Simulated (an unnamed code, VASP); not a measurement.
## Cross-check of BaHCl between VASP and the unnamed code

Aim: how closely do two programs agree when they are given the same cell, functional and k mesh? The cell is taken from a series of runs on this material, whose earlier steps may have relaxed, scaled, displaced or heated it; both programs get it as it stands.

Calculated with the unnamed code; plane waves, with VASP 6.6.1 beside it; HSE06.

**1. The structure**

Symmetry: P4/nmm, No. 129, tetragonal system. The conventional cell has a = 4.348 Å, b = 4.348 Å, c = 7.105 Å, α = 90.00°, β = 90.00°, γ = 90.00°. Nearest to Ba lie 4 H at 2.63 Å and 6 Cl at 3.18 to 3.93 Å. Nearest to H lie 4 Ba at 2.63 Å. Nearest to Cl lie 6 Ba at 3.18 to 3.93 Å and 4 H at 3.28 Å. Farther neighbours and most contacts between anions are not listed.

**2. The unnamed code: single point, HSE06**

Unnamed-code runs on PAW files that the input asks for by source.

A single point takes one fixed geometry, so differences don't come from the geometry; what else differs is listed under the comparison.

input.yaml

```yaml
crystal:
  lattice:
    - [4.3484251295, 0.0, 0.0]
    - [0.0, 4.3484251295, 0.0]
    - [0.0, 0.0, 7.1046637437]
  atoms:
    - { symbol: Ba, position: [0.0, 0.5, 0.2073102768] }
    - { symbol: Ba, position: [0.5, 0.0, 0.7926897232] }
    - { symbol: H, position: [0.0, 0.0, 0.0] }
    - { symbol: H, position: [0.5, 0.5, 0.0] }
    - { symbol: Cl, position: [0.0, 0.5, 0.6548263783] }
    - { symbol: Cl, position: [0.5, 0.0, 0.3451736217] }
kpoints:
  mp_grid: { grid: [3, 3, 2] }
hamiltonian:
  xc: hse06
  pseudopotentials: { kind: paw, source: dft }
scf:
  occupations: { method: fixed }
  n_extra_bands: 6
  lower_state_search: "off"
  convergence: { dr2_threshold: 1.0e-09 }
output:
  eigenvalues: true
```

Command:

```console
$ dft run input.yaml --threads 16 --pin off --max-ram 64512MiB --backend cuda --events-out ev --progress --plain --runs-dir out --devices 1 --max-vram 78GiB
```

Numbers of over 12 decimals in the logs are rounded to 6 here.

What it wrote:

```text
scf.n_extra_bands = 6 over 18 filled bands (N_el = 36.0): the run solves 24 bands
GPUs: using 1 of 1 available (devices: 1).
Engine: dft, aarch64-unknown-linux-gnu
Pseudopotentials: kind: paw
Pseudopotential: Ba, paw, valence charge 10, recommended cutoff 300 eV (normal), Ba.paw
Pseudopotential: H, paw, valence charge 1, recommended cutoff 800 eV (normal), H.paw
Pseudopotential: Cl, paw, valence charge 7, recommended cutoff 660 eV (normal), Cl.paw
Functional definition: HSE06
  parameter a = 0.25
  parameter omega = 0.11/bohr
  exchange = pbe_x - a*pbe_x_sr(omega) + a*exact_x_sr(omega)
  correlation = pbe_c
davidson cushion auto → on  (no smearing: the cushion is to keep the highest requested band from converging to the state above it; pin scf.eigensolver.cushion to override)
[...]
Crystal: 6 atoms, lattice volume = 134.341 Å³
Basis set: ecut = 800 eV, 6909 PW (Γ)
Bands: 24, of which v1, the nominal top of the filled ones, is band 18 counted from 1 (17 counted from 0)
Symmetry: 16 space group operations
Space group: P4/nmm (ITA 129), of the structure as read, at distance tolerance 5.1e-5 Å
k-points: 6 of 18
Non-local potential: Ba, projectors of the file, l = 0: 3, l = 1: 2, l = 2: 2, l = 3: 2
Non-local potential: H, projectors of the file, l = 0: 2, l = 1: 1, l = 2: 1
Non-local potential: Cl, projectors of the file, l = 0: 2, l = 1: 2, l = 2: 2, l = 3: 1
PAW form: soft (Blöchl's): semilocal exchange-correlation on the pseudo side does not see the compensation charge
PAW frozen core: Ba, regenerated for the run's functional, and the local potential with it (the file was generated under x = pbe(κ = 0.804, μ = 0.219515), c = pbe(β = 0.066725))
PAW frozen core: Cl, regenerated for the run's functional, and the local potential with it (the file was generated under x = pbe(κ = 0.804, μ = 0.219515), c = pbe(β = 0.066725))
PAW one-centre angular grid: Ba, 194 points (default); XC on 64 Gauss nodes
PAW one-centre angular grid: H, 110 points (default); XC on 64 Gauss nodes
PAW one-centre angular grid: Cl, 194 points (default); XC on 64 Gauss nodes
Initial density: superposition of atomic densities (chi_scale 0.1, normalization cell, long waves kept (reshape's long-wave potential 0.17 eV rms))
Initial wavefunctions: pseudopotential atomic-orbital guess
[...]
Functional: x = pbe(κ = 0.804, μ = 0.219515), c = pbe(β = 0.066725), warm-up for x = pbe(κ = 0.804, μ = 0.219515) + 0.25 (exact − pbe) at short range (hse, ω = 0.207870 Å⁻¹), c = pbe(β = 0.066725); HSE06 as pw.x's `hse` composes it (authors' and Libxc's form: `xc: wpbeh`)
SCF iter   1: F=—  HF=-14076.942767 eV  |F-HF|=—  |Δ(HF+E_count)|=         —  Δρ=9.32e-2  dr2=3.16e1  ethr=1.00e-1  ⟨swp⟩=7.0  Hψ=535  notcnv=0
preconditioner: auto → none  [insulator: Δε(μ)=1.898 eV  Ē_g=11.052 eV  n_scr=20 (ndim 8)  ℏωp=18.1 eV  f_vac=0.002]
SCF iter   2: F=—  HF=-14072.301142 eV  |F-HF|=—  |Δ(HF+E_count)|=    4.64e0  Δρ=5.53e-2  dr2=1.05e1  ethr=8.79e-2  ⟨swp⟩=5.7  Hψ=464  notcnv=0
[...]
SCF iter   7: F=-14068.907963 eV  HF=-14068.908599 eV  |F-HF|=6.37e-4  |Δ(HF+E_count)|=   1.25e-3  Δρ=5.35e-4  dr2=7.65e-4  ethr=1.59e-5  ⟨swp⟩=4.2  Hψ=409  notcnv=0  defer=1
SCF 1 stopped early in 7 iterations: F = -14068.907963 eV  dr2 = 7.65e-4
  greatest PAW one-centre occupation: 0.879 electrons in one spin orbital (limit 2), on the Ba atom at site 1 (counted from 0), in its partial waves of l = 0
[...]
Exchange kernel: α = 0.2500, screened, ω = 0.2079 Å⁻¹, Wigner–Seitz truncation, v(0) = 1008.1058 eV·Å³, q-mesh 3×3×2, nearest image of the exchange supercell L = 13.05 Å, pair-density grid 24×24×40, without the augmentation charges, whose exchange is taken in its separable form by FFT convolution over the k-point mesh (sized by the pseudopotential files, 45×45×72 at the most), smooth part of the exact exchange by density-matrix convolution in up to 5.46 GiB of GPU memory as planned if the GPU has room (build and FFT work areas not counted)
Frozen-core exchange: fock
SCF iter   1: F=—  HF=-14080.649155 eV  |F-HF|=—  |Δ(HF+E_count)|=         —  Δρ=3.03e-3  dr2=1.75e-2  ethr=2.13e-5  ⟨swp⟩=7.5  Hψ=802  notcnv=0
preconditioner: auto → none  [insulator: Δε(μ)=4.388 eV  Ē_g=14.017 eV  n_scr=20 (ndim 8)  ℏωp=18.1 eV  f_vac=0.005]
SCF iter   2: F=—  HF=-14080.645054 eV  |F-HF|=—  |Δ(HF+E_count)|=   4.10e-3  Δρ=1.74e-3  dr2=9.69e-3  ethr=2.13e-5  ⟨swp⟩=4.0  Hψ=419  notcnv=0
[...]
SCF iter   6: F=-14080.649125 eV  HF=-14080.649130 eV  |F-HF|=4.95e-6  |Δ(HF+E_count)|=   1.01e-4  Δρ=6.63e-5  dr2=7.71e-6  ethr=2.54e-8  ⟨swp⟩=5.2  Hψ=562  notcnv=0
SCF 2 stopped early in 6 iterations: F = -14080.649125 eV  dr2 = 7.71e-6
  greatest PAW one-centre occupation: 0.878 electrons in one spin orbital (limit 2), on the Ba atom at site 1 (counted from 0), in its partial waves of l = 0
hybrid outer 1: dexx = +7.970e-3 eV, tail = 2.30e-5 eV
[...]
Exchange kernel: α = 0.2500, screened, ω = 0.2079 Å⁻¹, Wigner–Seitz truncation, v(0) = 1008.1058 eV·Å³, q-mesh 3×3×2, nearest image of the exchange supercell L = 13.05 Å, pair-density grid 24×24×40, without the augmentation charges, whose exchange is taken in its separable form by FFT convolution over the k-point mesh (sized by the pseudopotential files, 45×45×72 at the most), smooth part of the exact exchange by density-matrix convolution in up to 5.46 GiB of GPU memory as planned if the GPU has room (build and FFT work areas not counted)
Frozen-core exchange: fock
SCF iter   1: F=—  HF=-14080.649052 eV  |F-HF|=—  |Δ(HF+E_count)|=         —  Δρ=2.43e-5  dr2=7.21e-7  ethr=3.20e-7  ⟨swp⟩=3.2  Hψ=330  notcnv=0
[...]
SCF iter   2: F=—  HF=-14080.649052 eV  |F-HF|=—  |Δ(HF+E_count)|=   7.45e-7  Δρ=1.42e-5  dr2=1.50e-7  ethr=1.44e-9  ⟨swp⟩=6.3  Hψ=662  notcnv=0  defer=1
SCF iter   3: F=—  HF=-14080.649053 eV  |F-HF|=—  |Δ(HF+E_count)|=   2.74e-7  Δρ=5.09e-6  dr2=4.33e-8  ethr=3.14e-10  ⟨swp⟩=5.5  Hψ=487  notcnv=0  defer=1
iter 4 solved again at ethr=4.36e-12 eV; its pass at ethr=1.13e-10 eV (dr2=1.57e-9 eV) is discarded
SCF iter   4: F=—  HF=-14080.649053 eV  |F-HF|=—  |Δ(HF+E_count)|=   1.40e-8  Δρ=1.12e-6  dr2=2.13e-9  ethr=4.36e-12  ⟨swp⟩=5.8  Hψ=898  notcnv=0  defer=1
SCF iter   5: F=—  HF=-14080.649053 eV  |F-HF|=—  |Δ(HF+E_count)|=   3.78e-9  Δρ=8.11e-7  dr2=1.45e-9  ethr=4.36e-12  ⟨swp⟩=6.5  Hψ=482  notcnv=0  defer=7
SCF iter   6: F=-14080.649053 eV  HF=-14080.649053 eV  |F-HF|=0.00e0  |Δ(HF+E_count)|=  5.31e-10  Δρ=6.41e-8  dr2=6.12e-12  ethr=3.94e-12  ⟨swp⟩=3.3  Hψ=400  notcnv=0
SCF 3 converged in 6 iterations: F = -14080.649053 eV  dr2 = 6.12e-12
hybrid outer 2: dexx = +3.491e-7 eV, tail = 1.13e-9 eV, Δε = 2.29e-3 eV (about 2.39e-5 eV left of the loop's levels)
hybrid SCF converged: 2 outer / 12 inner (+7 warm-up), last move |dexx| = 3.49e-7 eV, tail = 1.13e-9 eV
Stability not checked: this state was not tested for a lower state beside it, because the functional holds exact exchange (a hybrid, or Hartree-Fock), whose exchange loop this test does not read (fock_operator; see scf.lower_state_search)
Free energy (F): -14080.649053 eV
Frozen-core exchange: fock
Harris-Foulkes:  -14080.649053 eV  (|F-HF|=0.00e0)
Internal energy: -14080.649053 eV  (E = F + TS)
E sigma→0 (E₀):  -14080.649053 eV
Fermi energy:    4.815068 eV
--- Per-component energies (eV) ---
  E_band       = -170.793692
  E_kinetic    = 779.413853
  E_local      = -1177.014796  (includes V_loc(G=0)·N_el)
  E_nonlocal   = 278.146107
  E_hartree    = 294.483569
  E_xc         = -813.041365
  E_vxc        = -546.102899  (∫ρ·V_xc dr)
  E_exx        = -72.431799  (= α·E_x^exact, valence–valence)
  E_paw        = -11428.496088  (= ΣΔE_a)
  E_vpaw       = 50.660603  (= ΣTr[D̂ρ^β])
  E_aug_tail   = -0.000043  (compensation charges beyond the density's cutoff)
  E_ewald      = -1941.188011
  E_core_change = -0.520481  (= ΣΔE_core)
  E_smearing   = -0.000000  (= −TS)
  E_closure    = 0.000000  (closes the sum)
  Σ components = -14080.649053   (vs F -14080.649053, Δ=-1.82e-12)
--- Band table (eV; the first three rows and the last of 6) ---
  k-point 0: bands = [... 14 lower, 2.7339, 2.7339, 3.9034, 4.2503, 9.7942, 10.4637, 10.9534, 10.9534, ... 2 higher]
  k-point 1: bands = [... 14 lower, 2.7615, 2.7615, 4.2716, 4.8151, 9.1909, 10.4022, 11.2421, 11.2421, ... 2 higher]
  k-point 2: bands = [... 14 lower, 2.2903, 2.6504, 4.3761, 4.4363, 10.4257, 10.6880, 10.8964, 10.9051, ... 2 higher]
  k-point 5: bands = [... 14 lower, 2.3073, 2.6684, 4.4260, 4.4903, 11.4229, 11.6098, 11.6265, 12.2237, ... 2 higher]
```

Run time: 2.6 s. Hardware: 1 × NVIDIA GB200 (shared by up to 2 runs) with 16 threads of Arm Neoverse V2, shared host; peak memory 1.3 GiB.

In the SCF lines HF is the Harris–Foulkes energy and dr2 the Hartree energy of the density residual, in eV; the loop may stop once dr2 is under the threshold and the program's other checks hold. Hψ counts applications of the Hamiltonian.

**3. VASP: single point, HSE06**

The same cell, functional and mesh now go to VASP, with its own data sets.

Lines of VASP's logs that name or quote its potential files are left out.

The run reads the wave functions of an earlier VASP run, which isn't shown here.

INCAR

```
SYSTEM = BaHCl
PREC = Accurate
ENCUT = 400
EDIFF = 1E-06
NELM = 100
ISMEAR = 0
SIGMA = 0.01
LREAL = .FALSE.
ALGO = Normal
LHFCALC = .TRUE.
AEXX = 0.25
GGA = PE
HFSCREEN = 0.208
LASPH = .TRUE.
NBANDS = 24
PRECFOCK = Fast
LORBIT = 11
LWAVE = .FALSE.
LCHARG = .FALSE.
ISIF = 2
```

POSCAR

```
BaHCl
1.0
    4.3484251295      0.0000000000      0.0000000000
    0.0000000000      4.3484251295      0.0000000000
    0.0000000000      0.0000000000      7.1046637437
Ba H Cl
2 2 2
Direct
    0.0000000000      0.5000000000      0.2073102768
    0.5000000000      0.0000000000      0.7926897232
    0.0000000000      0.0000000000      0.0000000000
    0.5000000000      0.5000000000      0.0000000000
    0.0000000000      0.5000000000      0.6548263783
    0.5000000000      0.0000000000      0.3451736217
```

KPOINTS

```
Automatic mesh
0
Gamma
3 3 2
0 0 0
```

Potentials, in the order of the species: Ba_sv, H and Cl (PBE family, release 64).

Command:

```console
$ export OMP_NUM_THREADS=3
$ mpirun -np 1 vasp_std
```

What it wrote:

```text
[banner, memory and clock lines left out]
running    1 mpi-ranks, on    1 nodes
 distrk:  each k-point on    1 cores,    1 groups
 distr:  one band on    1 cores,    1 groups
 Offloading initialized ...    1 GPUs detected
 POSCAR found type information on POSCAR BaH Cl
 POSCAR found :  3 types and       6 ions
 LDA part: xc-table for (Slater+PW92), standard interpolation
 found WAVECAR, reading the header
 POSCAR, INCAR and KPOINTS ok, starting setup
 FFT: planning ... GRIDC
 FFT: planning ... GRID_SOFT
 FFT: planning ... GRID
 reading WAVECAR
 the WAVECAR file was read successfully
 initial charge from wavefunction
 entering main loop
       N       E                     dE             d eps       ncg     rms          rms(c)
DAV:   1    -0.268396930605E+02   -0.26840E+02   -0.49809E-01   296   0.420E+00    0.809E-01
DAV:   2    -0.268472507674E+02   -0.75577E-02   -0.38840E-02   432   0.938E-01    0.431E-01
DAV:   3    -0.268460423276E+02    0.12084E-02   -0.14873E-03   368   0.225E-01    0.266E-01
DAV:   4    -0.268456432005E+02    0.39913E-03   -0.91645E-04   376   0.147E-01    0.168E-01
DAV:   5    -0.268455835056E+02    0.59695E-04   -0.27385E-04   408   0.730E-02    0.101E-01
DAV:   6    -0.268455724532E+02    0.11052E-04   -0.48518E-05   400   0.342E-02    0.568E-02
DAV:   7    -0.268455698344E+02    0.26188E-05   -0.97494E-06   408   0.170E-02    0.327E-02
DAV:   8    -0.268455693192E+02    0.51517E-06   -0.20496E-06   272   0.961E-03
   1 F= -.26845569E+02 E0= -.26845569E+02  d E =-.200098E-14
```

Parts of OUTCAR (step 3):

```text
ion  position               nearest neighbor table
   1  0.000  0.500  0.207-   3 2.63   4 2.63   3 2.63   4 2.63   5 3.18   6 3.23   6 3.23   6 3.23
                             6 3.23   2 4.26   2 4.26   2 4.26   2 4.26
   2  0.500  0.000  0.793-   3 2.63   4 2.63   4 2.63   3 2.63   6 3.18   5 3.23   5 3.23   5 3.23
                             5 3.23   1 4.26   1 4.26   1 4.26   1 4.26
   3  0.000  0.000  0.000-   1 2.63   2 2.63   1 2.63   2 2.63
   4  0.500  0.500  0.000-   1 2.63   2 2.63   2 2.63   1 2.63
   5  0.000  0.500  0.655-   1 3.18   2 3.23   2 3.23   2 3.23   2 3.23
   6  0.500  0.000  0.345-   2 3.18   1 3.23   1 3.23   1 3.23   1 3.23

  LATTYP: Found a simple tetragonal cell.
 ALAT       =     4.3484251295
 C/A-ratio  =     1.6338475499

 Subroutine GETGRP returns: Found 16 space group operations
 (whereof  8 operations were pure point group operations)

The static configuration has the point symmetry D_2d.
 The point group associated with its full space group is D_4h.

 Found      6 irreducible k-points:

   k-points           NKPTS =      6   k-points in BZ     NKDIM =     18   number of bands    NBANDS=     24

   dimension x,y,z NGX =    28 NGY =   28 NGZ =   48
   dimension x,y,z NGXF=    56 NGYF=   56 NGZF=   96

   ENCUT  =  400.0 eV  29.40 Ry    5.42 a.u.   7.09  7.09 11.59*2*pi/ulx,y,z

   NELECT =      36.0000    total number of electrons

 k-points in reciprocal lattice and weights: Automatic mesh
   0.00000000  0.00000000  0.00000000       0.056
   0.33333333  0.00000000  0.00000000       0.222
   0.33333333  0.33333333  0.00000000       0.222
   0.00000000  0.00000000  0.50000000       0.056
   0.33333333  0.00000000  0.50000000       0.222
   0.33333333  0.33333333  0.50000000       0.222

  exchange ACFDT corr.  =         0.00000000  see jH, gK, PRB 81, 115126

 average (electrostatic) potential at core
       1 -33.2975       2 -33.2975       3 -27.5956       4 -27.5956       5 -89.5264
       6 -89.5264

 E-fermi :   0.3894

 k-point     1 :       0.0000    0.0000    0.0000
  band No.  band energies     occupation
    ...
     14      -1.9503      2.00000
     15      -1.7142      2.00000
     16      -1.7142      2.00000
     17      -0.5720      2.00000
     18      -0.2019      2.00000
     19       5.2970      0.00000
     20       5.9697      0.00000
     21       6.4814      0.00000
     22       6.4814      0.00000
     23       6.7477      0.00000
    ...

 k-point     2 :       0.3333    0.0000    0.0000
  band No.  band energies     occupation
    ...
     14      -2.4103      2.00000
     15      -2.1645      2.00000
     16      -1.8029      2.00000
     17      -0.0782      2.00000
     18      -0.0268      2.00000
     19       5.9544      0.00000
     20       6.1964      0.00000
     21       6.4149      0.00000
     22       6.4308      0.00000
     23       7.3347      0.00000
    ...

 k-point     3 :       0.3333    0.3333    0.0000
  band No.  band energies     occupation
    ...
     14      -2.1398      2.00000
     15      -2.0738      2.00000
     16      -1.8166      2.00000
     17      -0.2528      2.00000
     18      -0.0757      2.00000
     19       5.8827      0.00000
     20       6.0331      0.00000
     21       7.4348      0.00000
     22       7.9752      0.00000
     23       8.1018      0.00000
    ...

  Total        1.7344139      1.7344139      1.7873953      0.0000000      0.0000000      0.0000000
  in kB       20.6850128     20.6850128     21.3168814      0.0000000      0.0000000      0.0000000
  external PRESSURE =      20.8956357 kB  Pullay stress =       0.0000000 kB

  energy-cutoff  :      400.00
  volume of cell :      134.34
      direct lattice vectors                 reciprocal lattice vectors
     4.348425129  0.000000000  0.000000000     0.229968315  0.000000000  0.000000000
     0.000000000  4.348425129  0.000000000     0.000000000  0.229968315  0.000000000
     0.000000000  0.000000000  7.104663744     0.000000000  0.000000000  0.140752615

 POSITION                                       TOTAL-FORCE (eV/Angst)
 -----------------------------------------------------------------------------------
      0.00000      2.17421      1.47287         0.000000      0.000000      0.014006
      2.17421      0.00000      5.63179         0.000000      0.000000     -0.014006
      0.00000      0.00000      0.00000         0.000000      0.000000      0.000000
      2.17421      2.17421      0.00000         0.000000      0.000000      0.000000
      0.00000      2.17421      4.65232         0.000000     -0.000000     -0.002125
      2.17421      0.00000      2.45234         0.000000      0.000000      0.002125
 -----------------------------------------------------------------------------------
    total drift:                                0.000000     -0.000000      0.000001

  FREE ENERGIE OF THE ION-ELECTRON SYSTEM (eV)
  ---------------------------------------------------
  free  energy   TOTEN  =       -26.8455693192 eV

  energy  without entropy=      -26.8455693192  energy(sigma->0) =      -26.84556932

 total charge
# of ion       s       p       d       tot
------------------------------------------
    1        2.005   5.625   0.246   7.876
    2        2.005   5.625   0.246   7.876
    3        0.542   0.001   0.000   0.543
    4        0.542   0.001   0.000   0.543
    5        1.586   3.590   0.000   5.176
    6        1.586   3.590   0.000   5.176
--------------------------------------------------
tot          8.265  18.433   0.493  27.191

[... 3 further parts left out ...]
```

Harder data sets than Ba_sv exist (the GW ones), and pressures, volumes and forces can shift noticeably with them.

**4. Comparison**

Known differences besides the potentials themselves: exact exchange at q = 0 is treated differently, which shows on coarse meshes; VASP keeps PBE cores, the unnamed code makes them for the functional; fixed occupations in the unnamed code, narrow Gaussian smearing in VASP; the cutoff is 800 eV in the unnamed code and 400 eV in VASP; VASP takes a coarser grid for exact exchange (PRECFOCK = Fast). Total energies have different zeros and are not compared.

Compared:

```csv
quantity,unnamed code,VASP,difference
gap on the k mesh (eV),4.376,4.369,+0.007
```

A gap on the mesh is an upper bound, since the band edges may lie between its points.

**5. Results**

| Item | Value |
| --- | --- |
| difference in gap on the k mesh (single point, HSE06) | 0.0073 eV |

**Reading.** The difference in gap on the k mesh is 0.0073 eV (single point, HSE06), within the 0.08 eV picked in this series as the mark of a large difference. Such differences can come from data sets, numerical settings and the points named under the comparisons, not from the functional's error against experiment.

[Lines on the potential files, build, host, timing and source positions are cut from VASP's logs without a mark.]

[Logs are printed without paths, hosts, clocks, repeated set-up lines and the standing remarks that a program may print on its own settings, such as how far it seeks lower states.]

[Hosts, paths, dates, database ids (printed as entryN), source tags and the programs' standing remarks are cut or masked in the printed files.]

[VASP runs that did not converge can be left out without a line of their own.]
